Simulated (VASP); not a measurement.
# Ta5F2 in VASP: single point with PBEsol

Aim: the single point of Ta5F2 with PBEsol.

All numbers are computed with VASP 6.6.1; they aren't measurements. Logs are shortened: lines on timing, memory, paths and dates and some standing lists are left out, and cuts for length are marked.

## (1) The cell of the first run

The cell holds a slab with vacuum, 7 atoms: a = 3.281 Å, b = 3.281 Å, c = 26.311 Å, α = 90.00°, β = 90.00°, γ = 90.00°.

## (2) Single point, PBEsol

INCAR

```
SYSTEM = Ta5F2
PREC = Accurate
ENCUT = 520
EDIFF = 1E-7
ISMEAR = 0
SIGMA = 0.1
LREAL = .False.
LASPH = .True.
NELM = 100
ALGO = Normal
ISIF = 2
LWAVE = .False.
LCHARG = .True.
LDIPOL = .True.
IDIPOL = 3
DIPOL = 0.5 0.5 0.500
GGA = PS
LELF = .True.
LVHAR = .True.
LVACPOTAV = .True.
NBANDS = 44
```

KPOINTS

```
regular mesh
0
Gamma
  9 9 1
  0 0 0
```

POSCAR

```
Ta5F2
1.0
    3.2805195245      0.0000000000      0.0000000000
    0.0000000000      3.2805195245      0.0000000000
    0.0000000000      0.0000000000     26.3110390490
Ta F
5 2
Direct
    0.5000000000      0.5000000000      0.3230583173
    0.0000000000      0.0000000000      0.3853994418
    0.5000420830      0.4999325754      0.4465613297
    0.0001044270     -0.0001337994      0.5085299492
    0.5000207662      0.4998604236      0.5817665535
    0.0000120476      0.4998438956      0.6285221381
   -0.4999710730      0.9998576228      0.6285226731
```

Potentials or basis: VASP PAW PBE potentials, release 64 (Ta_pv, F).

The run is started by

```bash
cat potpaw_PBE.64/Ta_pv/POTCAR potpaw_PBE.64/F/POTCAR > POTCAR
mpirun -np 1 vasp_std > vasp.out
```

OUTCAR:

```text
SYSTEM = Ta5F2
   PREC = Accurate
   ENCUT = 520
   EDIFF = 1E-7
   ISMEAR = 0
   LREAL = .False.
   LASPH = .True.
   NELM = 100
   ISIF = 2
   GGA = PS

 ion  position               nearest neighbor table
   1  0.500  0.500  0.323-   2 2.84   2 2.84   2 2.84   2 2.84   3 3.25
   2  0.000  0.000  0.385-   3 2.82   3 2.82   3 2.82   3 2.82   1 2.84   1 2.84   1 2.84   1 2.84
                             4 3.24
   3  0.500  0.500  0.447-   2 2.82   2 2.82   2 2.82   2 2.82   4 2.84   4 2.84   4 2.84   4 2.84
                             1 3.25   5 3.56
   4  0.000  1.000  0.509-   3 2.84   3 2.84   3 2.84   3 2.84   5 3.02   5 3.02   5 3.02   5 3.02
                             2 3.24
   5  0.500  0.500  0.582-   6 2.05   7 2.05   7 2.05   6 2.05   4 3.02   4 3.02   4 3.02   4 3.02
                             3 3.56
   6  0.000  0.500  0.629-   5 2.05   5 2.05
   7  0.500  1.000  0.629-   5 2.05   5 2.05

  LATTYP: Found a simple tetragonal cell.
 ALAT       =     3.2805195245
 C/A-ratio  =     8.0203878844

  Lattice vectors:

 A1 = (   3.2805195245,   0.0000000000,   0.0000000000)
 A2 = (   0.0000000000,   3.2805195245,   0.0000000000)
 A3 = (   0.0000000000,   0.0000000000,  26.3110390490)

Analysis of symmetry for initial positions (statically):
=====================================================================
 Subroutine PRICEL returns:
 Original cell was already a primitive cell.

 Routine SETGRP: Setting up the symmetry group for a
 simple tetragonal supercell.

 Subroutine GETGRP returns: Found  1 space group operations
 (whereof  1 operations were pure point group operations)
 out of a pool of 16 trial point group operations.

The static configuration has the point symmetry C_1 .

Analysis of symmetry for dynamics (positions and initial velocities):
=====================================================================
 Subroutine PRICEL returns:
 Original cell was already a primitive cell.

 Routine SETGRP: Setting up the symmetry group for a
 simple tetragonal supercell.

 Subroutine GETGRP returns: Found  1 space group operations
 (whereof  1 operations were pure point group operations)
 out of a pool of 16 trial point group operations.

The dynamic configuration has the point symmetry C_1 .

 Subroutine INISYM returns: Found  1 space group operations
 (whereof  1 operations are pure point group operations),
 and found     1 'primitive' translations

----------------------------------------------------------------------------------------

                                     Primitive cell

[... 112 lines left out ...]
   NUPDOWN=      -1.0000    fix difference up-down
   EMIN   =  10.00;   EMAX   =-10.00  energy-range for DOS
   EFERMI =   0.00;   METHOD = LEGACY
   ISMEAR =     0;   SIGMA  =   0.10  broadening in eV -4-tet -1-fermi 0-gaus
   EFERMI_NEDOS =   21; number of points for ismear=-14 and -15
   IALGO  =     38    algorithm
   IMIX   =      4    mixing-type and parameters
     AMIX     =   0.40;   BMIX     =  1.00
     AMIX_MAG =   1.60;   BMIX_MAG =  1.00
  volume/ion in A,a.u.               =      40.45       272.97
  Fermi-wavevector in a.u.,A,eV,Ry     =   1.022547  1.932334 14.226295  1.045603
  Thomas-Fermi vector in A             =   2.156233
   LORBIT       =      0    0 simple, 1 ext, 2 COOP (PROOUT), +10 PAW based schemes
   GGA     = PS    functional components
   LHFCALC =     F    Hartree Fock is set to
   AEXX    =    0.0000 exact exchange contribution
   IVDW    =     0    specifies the selected vdW correction
   LEPSILON=     F    determine dielectric tensor
   LRPA    =     F    only Hartree local field effects (RPA)
 non-spin polarized calculation
 Gauss-broadening in eV      SIGMA  =   0.10
  energy-cutoff  :      520.00
  volume of cell :      283.15
 maximum number of plane-waves:      7686
   NGX = 13   NGY = 13   NGZ = 97

 dipolmoment           0.000000      0.000000     -0.005411 electrons x Angstroem

 number of electron      69.0000026 magnetization

 dipolmoment           0.000000      0.000000      0.131658 electrons x Angstroem

 Free energy of the ion-electron system (eV)
  ---------------------------------------------------
  ext. energy  EPLUGINS =         0.00000000
  ---------------------------------------------------
  free energy    TOTEN  =       -70.86065970 eV

  energy without entropy =      -70.83726386  energy(sigma->0) =      -70.84896178

 E-fermi :  -1.2967     XC(G=0):  -5.3646

 val. band max:       -1.2968089382   @ k =   0.3333   0.2222   0.0000
 cond. band min:      -1.2821868245   @ k =  -0.4444   0.1111   0.0000
 fundamental gap:      0.0146221137
 Fermi energy:        -1.2966590012

 k-point     1 :       0.0000    0.0000    0.0000
  band No.  band energies     occupation
      1     -36.7510      2.00000
      2     -36.6759      2.00000
      3     -36.6759      2.00000
      4     -36.0936      2.00000
      5     -35.9240      2.00000
      6     -35.9240      2.00000
[... 1117 lines left out ...]
     43       2.1515      0.00000
     44       2.2754      0.00000

 [... further k-points ...]

------------------------ aborting loop because EDIFF is reached ----------------------------------------

  FORCE on cell =-STRESS in cart. coord.  units (eV):
  Direction    XX          YY          ZZ          XY          YZ          ZX
  --------------------------------------------------------------------------------------
  -------------------------------------------------------------------------------------
  Total       -3.8723382     -3.8726128     -1.6974989      0.0000001      0.0025776      0.0004677
  in kB      -21.9109197    -21.9124733     -9.6049880      0.0000006      0.0145846      0.0026462
  external PRESSURE =     -17.8094603 kB  Pullay stress =       0.0000000 kB

 VOLUME and BASIS-vectors are now :
 -----------------------------------------------------------------------------
  energy-cutoff  :      520.00
  volume of cell :      283.15
      direct lattice vectors                 reciprocal lattice vectors
     3.280519524  0.000000000  0.000000000     0.304829766  0.000000000  0.000000000
     0.000000000  3.280519524  0.000000000     0.000000000  0.304829766  0.000000000
     0.000000000  0.000000000 26.311039049     0.000000000  0.000000000  0.038006861

 POSITION                                       TOTAL-FORCE (eV/Angst)
 -----------------------------------------------------------------------------------
      1.64026      1.64026      8.50000        -0.000130      0.000166      1.087346
      0.00000      0.00000     10.14026         0.000795     -0.001176     -1.104559
      1.64040      1.64004     11.74949        -0.000129      0.000400      0.001827
      0.00034      3.28008     13.37995        -0.001296      0.000530      0.016616
      1.64033      1.63980     15.30688         0.000164     -0.000009     -0.131152
      0.00004      1.63975     16.53707         0.000848      0.000315      0.065013
      1.64035      3.28005     16.53708        -0.000252     -0.000227      0.064908
 -----------------------------------------------------------------------------------
    total drift:                               -0.000019      0.000039      0.001192

  FREE ENERGIE OF THE ION-ELECTRON SYSTEM (eV)
  ---------------------------------------------------
  free  energy   TOTEN  =       -70.8606596966 eV

  energy  without entropy=      -70.8372638625  energy(sigma->0) =      -70.84896178

 vacuum level on the upper side and lower side of the slab         5.034         2.820
```

OSZICAR:

```text
N       E                     dE             d eps       ncg     rms          rms(c)
DAV:   1     0.634295847002E+03    0.63430E+03   -0.37946E+04  4328   0.138E+03
DAV:   2    -0.356894016306E+02   -0.66999E+03   -0.65363E+03  4300   0.383E+02
DAV:   3    -0.772421856917E+02   -0.41553E+02   -0.40744E+02  4292   0.888E+01
[... 24 lines left out ...]
DAV:  28    -0.708606587415E+02   -0.13188E-05   -0.49130E-08  2704   0.722E-04    0.260E-04
DAV:  29    -0.708606591723E+02   -0.43075E-06   -0.11089E-08  2520   0.450E-04    0.161E-04
DAV:  30    -0.708606595375E+02   -0.36519E-06   -0.10548E-08  2492   0.344E-04    0.131E-04
DAV:  31    -0.708606596491E+02   -0.11168E-06   -0.46543E-09  2288   0.238E-04    0.724E-05
DAV:  32    -0.708606596966E+02   -0.47438E-07   -0.20956E-09  2248   0.128E-04
   1 F= -.70860660E+02 E0= -.70848962E+02  d E =-.233958E-01
```

It took 14 min on 1 thread of Intel Xeon Platinum 8259CL at 2.50GHz (Skylake/Cascade Lake), shared host; peak memory 0.58 GiB.

Results:

- Free energy: -70.8607 eV
- Largest force: 1.105 eV/Å
- Band gap on the k mesh: zero (an odd number of electrons rules out a gap without spin polarisation)

Forces on the atoms (eV/Å):
```
Ta   0.000  0.000  1.087
Ta   0.001 -0.001 -1.105
Ta   0.000  0.000  0.002
Ta  -0.001  0.001  0.017
Ta   0.000  0.000 -0.131
F    0.001  0.000  0.065
F    0.000  0.000  0.065
```

Caveat: the PAW data sets were made with another functional, which shifts forces and pressure a little; spin-orbit coupling is left out, which moves the levels of the heavy elements.
